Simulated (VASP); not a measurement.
# LiBeBO3 (P-1) in VASP: single point with PBEsol

Aim: the single point of LiBeBO3 with PBEsol.

Everything below comes from runs of VASP 6.6.1. Logs are shortened: lines on timing, memory, paths and dates and some standing lists are left out, and cuts for length are marked.

**1. The cell of the first run**

The typed cell holds 12 atoms: a = 4.570 Å, b = 4.629 Å, c = 5.823 Å, α = 68.22°, β = 72.01°, γ = 61.02°.

**2. Single point, PBEsol**

The input, POSCAR:

```
LiBeBO3
1.0
    4.5701259900      0.0000000000      0.0000000000
    2.2429676500      4.0497480900      0.0000000000
    1.7983831100      1.4737223800      5.3384524900
Li Be B O
2 2 2 6
Direct
    0.7419000000      0.1288000000      0.1632000000
    0.2581000000      0.8712000000      0.8368000000
    0.3572000000      0.7275000000      0.3424000000
    0.6428000000      0.2725000000      0.6576000000
    0.0705000000      0.4030000000      0.2692000000
    0.9295000000      0.5970000000      0.7308000000
    0.1246000000      0.6880000000      0.2082600000
    0.8754000000      0.3120000000      0.7917400000
    0.3294000000      0.0983000000      0.2598000000
    0.6706000000      0.9017000000      0.7402000000
    0.2565000000      0.5768000000      0.6602900000
    0.7435000000      0.4232000000      0.3397100000
```

The input, INCAR.step1:

```
SYSTEM = LiBeBO3
ALGO = Normal ; EDIFF = 1E-6
ENCUT = 520 ; GGA = PS
ISIF = 2 ; ISMEAR = -1
LASPH = .TRUE. ; LCHARG = .TRUE.
LREAL = .FALSE. ; LWAVE = .FALSE.
NBANDS = 38 ; NELM = 100
PREC = Accurate ; SIGMA = 0.1
```

The input, KPOINTS.step1:

```
Automatic mesh
0
Gamma
  5 5 4
  0.5 0.5 0
```

The input, INCAR.step2:

```
SYSTEM = LiBeBO3
ALGO = Normal ; EDIFF = 1E-6
ENCUT = 520 ; GGA = PS
ICHARG = 11 ; ISIF = 2
ISMEAR = -5 ; LASPH = .TRUE.
LCHARG = .FALSE. ; LORBIT = 10
LREAL = .FALSE. ; LWAVE = .FALSE.
NBANDS = 38 ; NEDOS = 2001
NELM = 100 ; PREC = Accurate
SIGMA = 0.1
```

The input, KPOINTS.step2:

```
k-points
0
G
  8 8 6
  0 0 0
```

Potentials or basis: VASP PAW PBE potentials, release 64 (Li_sv, Be, B, O).

On the command line:

```
cat potpaw_PBE.64/Li_sv/POTCAR potpaw_PBE.64/Be/POTCAR potpaw_PBE.64/B/POTCAR potpaw_PBE.64/O/POTCAR > POTCAR
cp INCAR.step1 INCAR
cp KPOINTS.step1 KPOINTS
mpirun -np 1 vasp_std > vasp.out
cp INCAR.step2 INCAR
cp KPOINTS.step2 KPOINTS
mpirun -np 1 vasp_std > vasp.out
```

OUTCAR:

```text
SYSTEM = LiBeBO3
   EDIFF = 1E-6
   ENCUT = 520
   GGA = PS
   ICHARG = 11
   ISIF = 2
   ISMEAR = -5
   LASPH = .TRUE.
   LORBIT = 10
   LREAL = .FALSE.
   NELM = 100
   PREC = Accurate

 ion  position               nearest neighbor table
   1  0.742  0.129  0.163-   9 1.85   7 1.93  12 1.99   8 2.02
   2  0.258  0.871  0.837-  10 1.85   8 1.93  11 1.99   7 2.02
   3  0.357  0.727  0.342-   9 1.55   7 1.61  12 1.64  11 1.72   4 2.34
   4  0.643  0.273  0.658-  10 1.55   8 1.61  11 1.64  12 1.72   3 2.34
   5  0.071  0.403  0.269-   9 1.34   7 1.36  12 1.39
   6  0.929  0.597  0.731-  10 1.34   8 1.36  11 1.39
   7  0.125  0.688  0.208-   5 1.36   3 1.61   1 1.93   2 2.02
   8  0.875  0.312  0.792-   6 1.36   4 1.61   2 1.93   1 2.02
   9  0.329  0.098  0.260-   5 1.34   3 1.55   1 1.85
  10  0.671  0.902  0.740-   6 1.34   4 1.55   2 1.85
  11  0.257  0.577  0.660-   6 1.39   4 1.64   3 1.72   2 1.99
  12  0.743  0.423  0.340-   5 1.39   3 1.64   4 1.72   1 1.99

  LATTYP: Found a triclinic cell.
 ALAT       =     5.9441264169
 B/A-ratio  =     1.0418721142
 C/A-ratio  =     0.7788195842
 COS(alpha) =     0.0086754592
 COS(beta)  =     0.4153480383
 COS(gamma) =     0.7045240157

  Lattice vectors:

 A1 = (  -0.4445845400,  -2.5760257100,   5.3384524900)
 A2 = (  -2.7717428800,   1.4737223800,   5.3384524900)
 A3 = (  -2.2429676500,  -4.0497480900,   0.0000000000)

Analysis of symmetry for initial positions (statically):
=====================================================================
 Subroutine PRICEL returns:
 Original cell was already a primitive cell.

 Routine SETGRP: Setting up the symmetry group for a
 triclinic supercell.

 Subroutine GETGRP returns: Found  2 space group operations
 (whereof  2 operations were pure point group operations)
 out of a pool of  2 trial point group operations.

The static configuration has the point symmetry S_2 .

Analysis of symmetry for dynamics (positions and initial velocities):
=====================================================================
 Subroutine PRICEL returns:
 Original cell was already a primitive cell.

 Routine SETGRP: Setting up the symmetry group for a
 triclinic supercell.

 Subroutine GETGRP returns: Found  2 space group operations
 (whereof  2 operations were pure point group operations)
 out of a pool of  2 trial point group operations.

The dynamic configuration has the point symmetry S_2 .

 Subroutine INISYM returns: Found  2 space group operations
 (whereof  2 operations are pure point group operations),
 and found     1 'primitive' translations

----------------------------------------------------------------------------------------

                                     Primitive cell

  volume of cell :      98.8033

  direct lattice vectors                    reciprocal lattice vectors
     4.570125990  0.000000000  0.000000000     0.218812348 -0.121190012 -0.040256610
     2.242967650  4.049748090  0.000000000     0.000000000  0.246928939 -0.068166703
     1.798383110  1.473722380  5.338452490     0.000000000  0.000000000  0.187320202

  length of vectors
     4.570125990  4.629402064  5.822809842     0.253350464  0.256165182  0.187320202

  position of ions in fractional coordinates (direct lattice)
     0.741900000  0.128800000  0.163200000
     0.258100000  0.871200000  0.836800000
     0.357200000  0.727500000  0.342400000
     0.642800000  0.272500000  0.657600000
     0.070500000  0.403000000  0.269200000
     0.929500000  0.597000000  0.730800000
     0.124600000  0.688000000  0.208260000
     0.875400000  0.312000000  0.791740000
     0.329400000  0.098300000  0.259800000
     0.670600000  0.901700000  0.740200000
     0.256500000  0.576800000  0.660290000
     0.743500000  0.423200000  0.339710000

  ion indices of the primitive-cell ions
   primitive index   ion index
                 1           1
                 2           2
                 3           3
                 4           4
[... 22 lines left out ...]
     0.000000000  0.000000000  0.031220034     0.000000000  0.000000000  0.166666667

  Length of vectors
     0.031668808  0.032020648  0.031220034

  Shift w.r.t. Gamma in fractional coordinates (k-lattice)
     0.000000000  0.000000000  0.000000000

 TETIRR: Found   1152 inequivalent tetrahedra from     2304

 Subroutine IBZKPT returns following result:
 ===========================================

 Found    196 irreducible k-points:

 Following reciprocal coordinates:
            Coordinates               Weight
  0.000000  0.000000  0.000000      1.000000
  0.125000  0.000000  0.000000      2.000000
  0.250000  0.000000  0.000000      2.000000
  0.375000  0.000000  0.000000      2.000000
  0.500000  0.000000  0.000000      1.000000
  0.000000  0.125000 -0.000000      2.000000
[... 16 lines left out ...]
  0.125000  0.375000  0.000000      2.000000
  0.250000  0.375000  0.000000      2.000000
 [... further k-points ...]
   k-points           NKPTS =    196   k-points in BZ     NKDIM =    196   number of bands    NBANDS=     38
   number of dos      NEDOS =   2001   number of ions     NIONS =     12
   total plane-waves  NPLWV =  62208
   dimension x,y,z NGX =    36 NGY =   36 NGZ =   48
   dimension x,y,z NGXF=    72 NGYF=   72 NGZF=   96
   ions per type =               2   2   2   6
   NGX,Y,Z   is equivalent  to a cutoff of  13.10, 12.93, 13.70 a.u.
   NGXF,Y,Z  is equivalent  to a cutoff of  26.19, 25.86, 27.41 a.u.
 SYSTEM =  LiBeBO3
   PREC   = accura    normal or accurate (medium, high low for compatibility)
   ISTART =      0    job   : 0-new  1-cont  2-samecut
   ICHARG =     11    charge: 1-file 2-atom 10-const
   ISPIN  =      1    spin polarized calculation?
   LNONCOLLINEAR =      F non collinear calculations
   LSORBIT =      F    spin-orbit coupling
   LASPH  =      T    aspherical Exc in radial PAW
   ENCUT  =  520.0 eV  38.22 Ry    6.18 a.u.   8.50  8.61 10.83*2*pi/ulx,y,z
   NELM   =    100;   NELMIN=  2; NELMDL=  0     # of ELM steps
   EDIFF  = 0.1E-05   stopping-criterion for ELM
   LREAL  =      F    real-space projection
   EDIFFG = 0.1E-04   stopping-criterion for IOM
   NSW    =      0    number of steps for IOM
   IBRION =     -1    ionic relax: 0-MD 1-quasi-New 2-CG
   NFREE  =      0    steps in history (QN), initial steepest desc. (CG)
   ISIF   =      2    stress and relaxation
   ISYM   =      2    0-nonsym 1-usesym 2-fastsym
   POTIM  = 0.5000    time-step for ionic-motion
   TEBEG  =    0.0;   TEEND  =   0.0 temperature during run
   PSTRESS=    0.0 pullay stress
   NELECT =      52.0000    total number of electrons
   NUPDOWN=      -1.0000    fix difference up-down
   EMIN   =  10.00;   EMAX   =-10.00  energy-range for DOS
   EFERMI =   0.00;   METHOD = LEGACY
   ISMEAR =    -5;   SIGMA  =   0.10  broadening in eV -4-tet -1-fermi 0-gaus
   EFERMI_NEDOS =   21; number of points for ismear=-14 and -15
   IALGO  =     38    algorithm
   IMIX   =      4    mixing-type and parameters
     AMIX     =   0.40;   BMIX     =  1.00
     AMIX_MAG =   1.60;   BMIX_MAG =  1.00
  volume/ion in A,a.u.               =       8.23        55.56
  Fermi-wavevector in a.u.,A,eV,Ry     =   1.321758  2.497761 23.769995  1.747045
  Thomas-Fermi vector in A             =   2.451489
   LORBIT       =     10    0 simple, 1 ext, 2 COOP (PROOUT), +10 PAW based schemes
   GGA     = PS    functional components
   LHFCALC =     F    Hartree Fock is set to
   AEXX    =    0.0000 exact exchange contribution
   IVDW    =     0    specifies the selected vdW correction
   LEPSILON=     F    determine dielectric tensor
   LRPA    =     F    only Hartree local field effects (RPA)
 non-spin polarized calculation
 Fermi weights with tetrahedron method with Bloechl corrections
  energy-cutoff  :      520.00
  volume of cell :       98.80
 maximum number of plane-waves:      2682
 NGX is ok and might be reduce to    36

 number of electron      51.9999997 magnetization

 Free energy of the ion-electron system (eV)
  ---------------------------------------------------
  ext. energy  EPLUGINS =         0.00000000
  ---------------------------------------------------
  free energy    TOTEN  =       -87.66169518 eV

  energy without entropy =      -87.66169518  energy(sigma->0) =      -87.66169518

 E-fermi :   1.3594     XC(G=0): -10.4179

 val. band max:        1.3594193303   @ k =   0.5000   0.0000   0.5000
 cond. band min:       7.6475990901   @ k =   0.0000   0.0000   0.0000
 fundamental gap:      6.2881797598
 Fermi energy:         1.3593972411

 k-point     1 :       0.0000    0.0000    0.0000
  band No.  band energies     occupation
      1     -39.9060      2.00000
      2     -39.8816      2.00000
      3     -17.7516      2.00000
      4     -16.9273      2.00000
      5     -15.7432      2.00000
      6     -15.7204      2.00000
[... 973 lines left out ...]
     37      14.9451      0.00000
     38      15.0195      0.00000

 [... further k-points ...]
[... 5 lines left out ...]
  --------------------------------------------------------------------------------------
  -------------------------------------------------------------------------------------
  Total        5.2899612      6.0603965      1.1810364      0.2144955     -0.5222572     -1.1463869
  in kB       85.7810795     98.2743225     19.1514774      3.4782211     -8.4688312    -18.5896076
  external PRESSURE =      67.7356265 kB  Pullay stress =       0.0000000 kB

 VOLUME and BASIS-vectors are now :
 -----------------------------------------------------------------------------
  energy-cutoff  :      520.00
  volume of cell :       98.80
      direct lattice vectors                 reciprocal lattice vectors
     4.570125990  0.000000000  0.000000000     0.218812348 -0.121190012 -0.040256610
     2.242967650  4.049748090  0.000000000     0.000000000  0.246928939 -0.068166703
     1.798383110  1.473722380  5.338452490     0.000000000  0.000000000  0.187320202

 POSITION                                       TOTAL-FORCE (eV/Angst)
 -----------------------------------------------------------------------------------
      3.97297      0.76212      0.87124         0.089266      0.033144     -0.028620
      4.63851      4.76135      4.46722        -0.089266     -0.033144      0.028620
      3.87997      3.45079      1.82789         0.046962     -0.125797      0.139005
      4.73150      2.07268      3.51057        -0.046962      0.125797     -0.139005
      1.71023      2.02877      1.43711        -0.284664     -0.129750      0.037272
      6.90124      3.49470      3.90134         0.284664      0.129750     -0.037272
      2.48713      3.09314      1.11179         0.435643      0.753952     -0.338064
      6.12435      2.43033      4.22667        -0.435643     -0.753952      0.338064
      2.19310      0.78096      1.38693         0.399498     -0.551211     -0.100557
      6.41837      4.74251      3.95152        -0.399498      0.551211      0.100557
      3.65344      3.30898      3.52493         0.592781     -0.017514     -0.095627
      4.95804      2.21449      1.81353        -0.592781      0.017514      0.095627
 -----------------------------------------------------------------------------------
    total drift:                               -0.000000     -0.000000     -0.000000

  FREE ENERGIE OF THE ION-ELECTRON SYSTEM (eV)
  ---------------------------------------------------
  free  energy   TOTEN  =       -87.6616951783 eV

  energy  without entropy=      -87.6616951783  energy(sigma->0) =      -87.66169518

 total charge

# of ion       s       p       d       tot
------------------------------------------
    1        2.029   0.074   0.000   2.102
    2        2.029   0.074   0.000   2.102
    3        0.445   0.863   0.000   1.308
    4        0.445   0.863   0.000   1.308
    5        0.754   1.497   0.000   2.251
    6        0.754   1.497   0.000   2.251
    7        1.545   3.671   0.000   5.216
    8        1.545   3.671   0.000   5.216
    9        1.549   3.684   0.000   5.233
   10        1.549   3.684   0.000   5.233
   11        1.543   3.679   0.000   5.222
   12        1.543   3.679   0.000   5.222
--------------------------------------------------
tot         15.731  26.936   0.000  42.667
```

Wall time 14 min (1 thread of Intel Xeon Platinum 8259CL at 2.50GHz (Skylake/Cascade Lake), shared host); peak memory 0.65 GiB.

Results:

- Valence electrons inside the program's atomic spheres: Li 2.10; Be 1.31; B 2.25; O 5.22, 5.23 (each value once)

Caveat: the cutoff is under 1.25 times the usual one of these potentials, so pressure, stress and relaxed cells hold a basis-set (Pulay) error; the PAW data sets were made with another functional, which shifts forces and pressure a little.
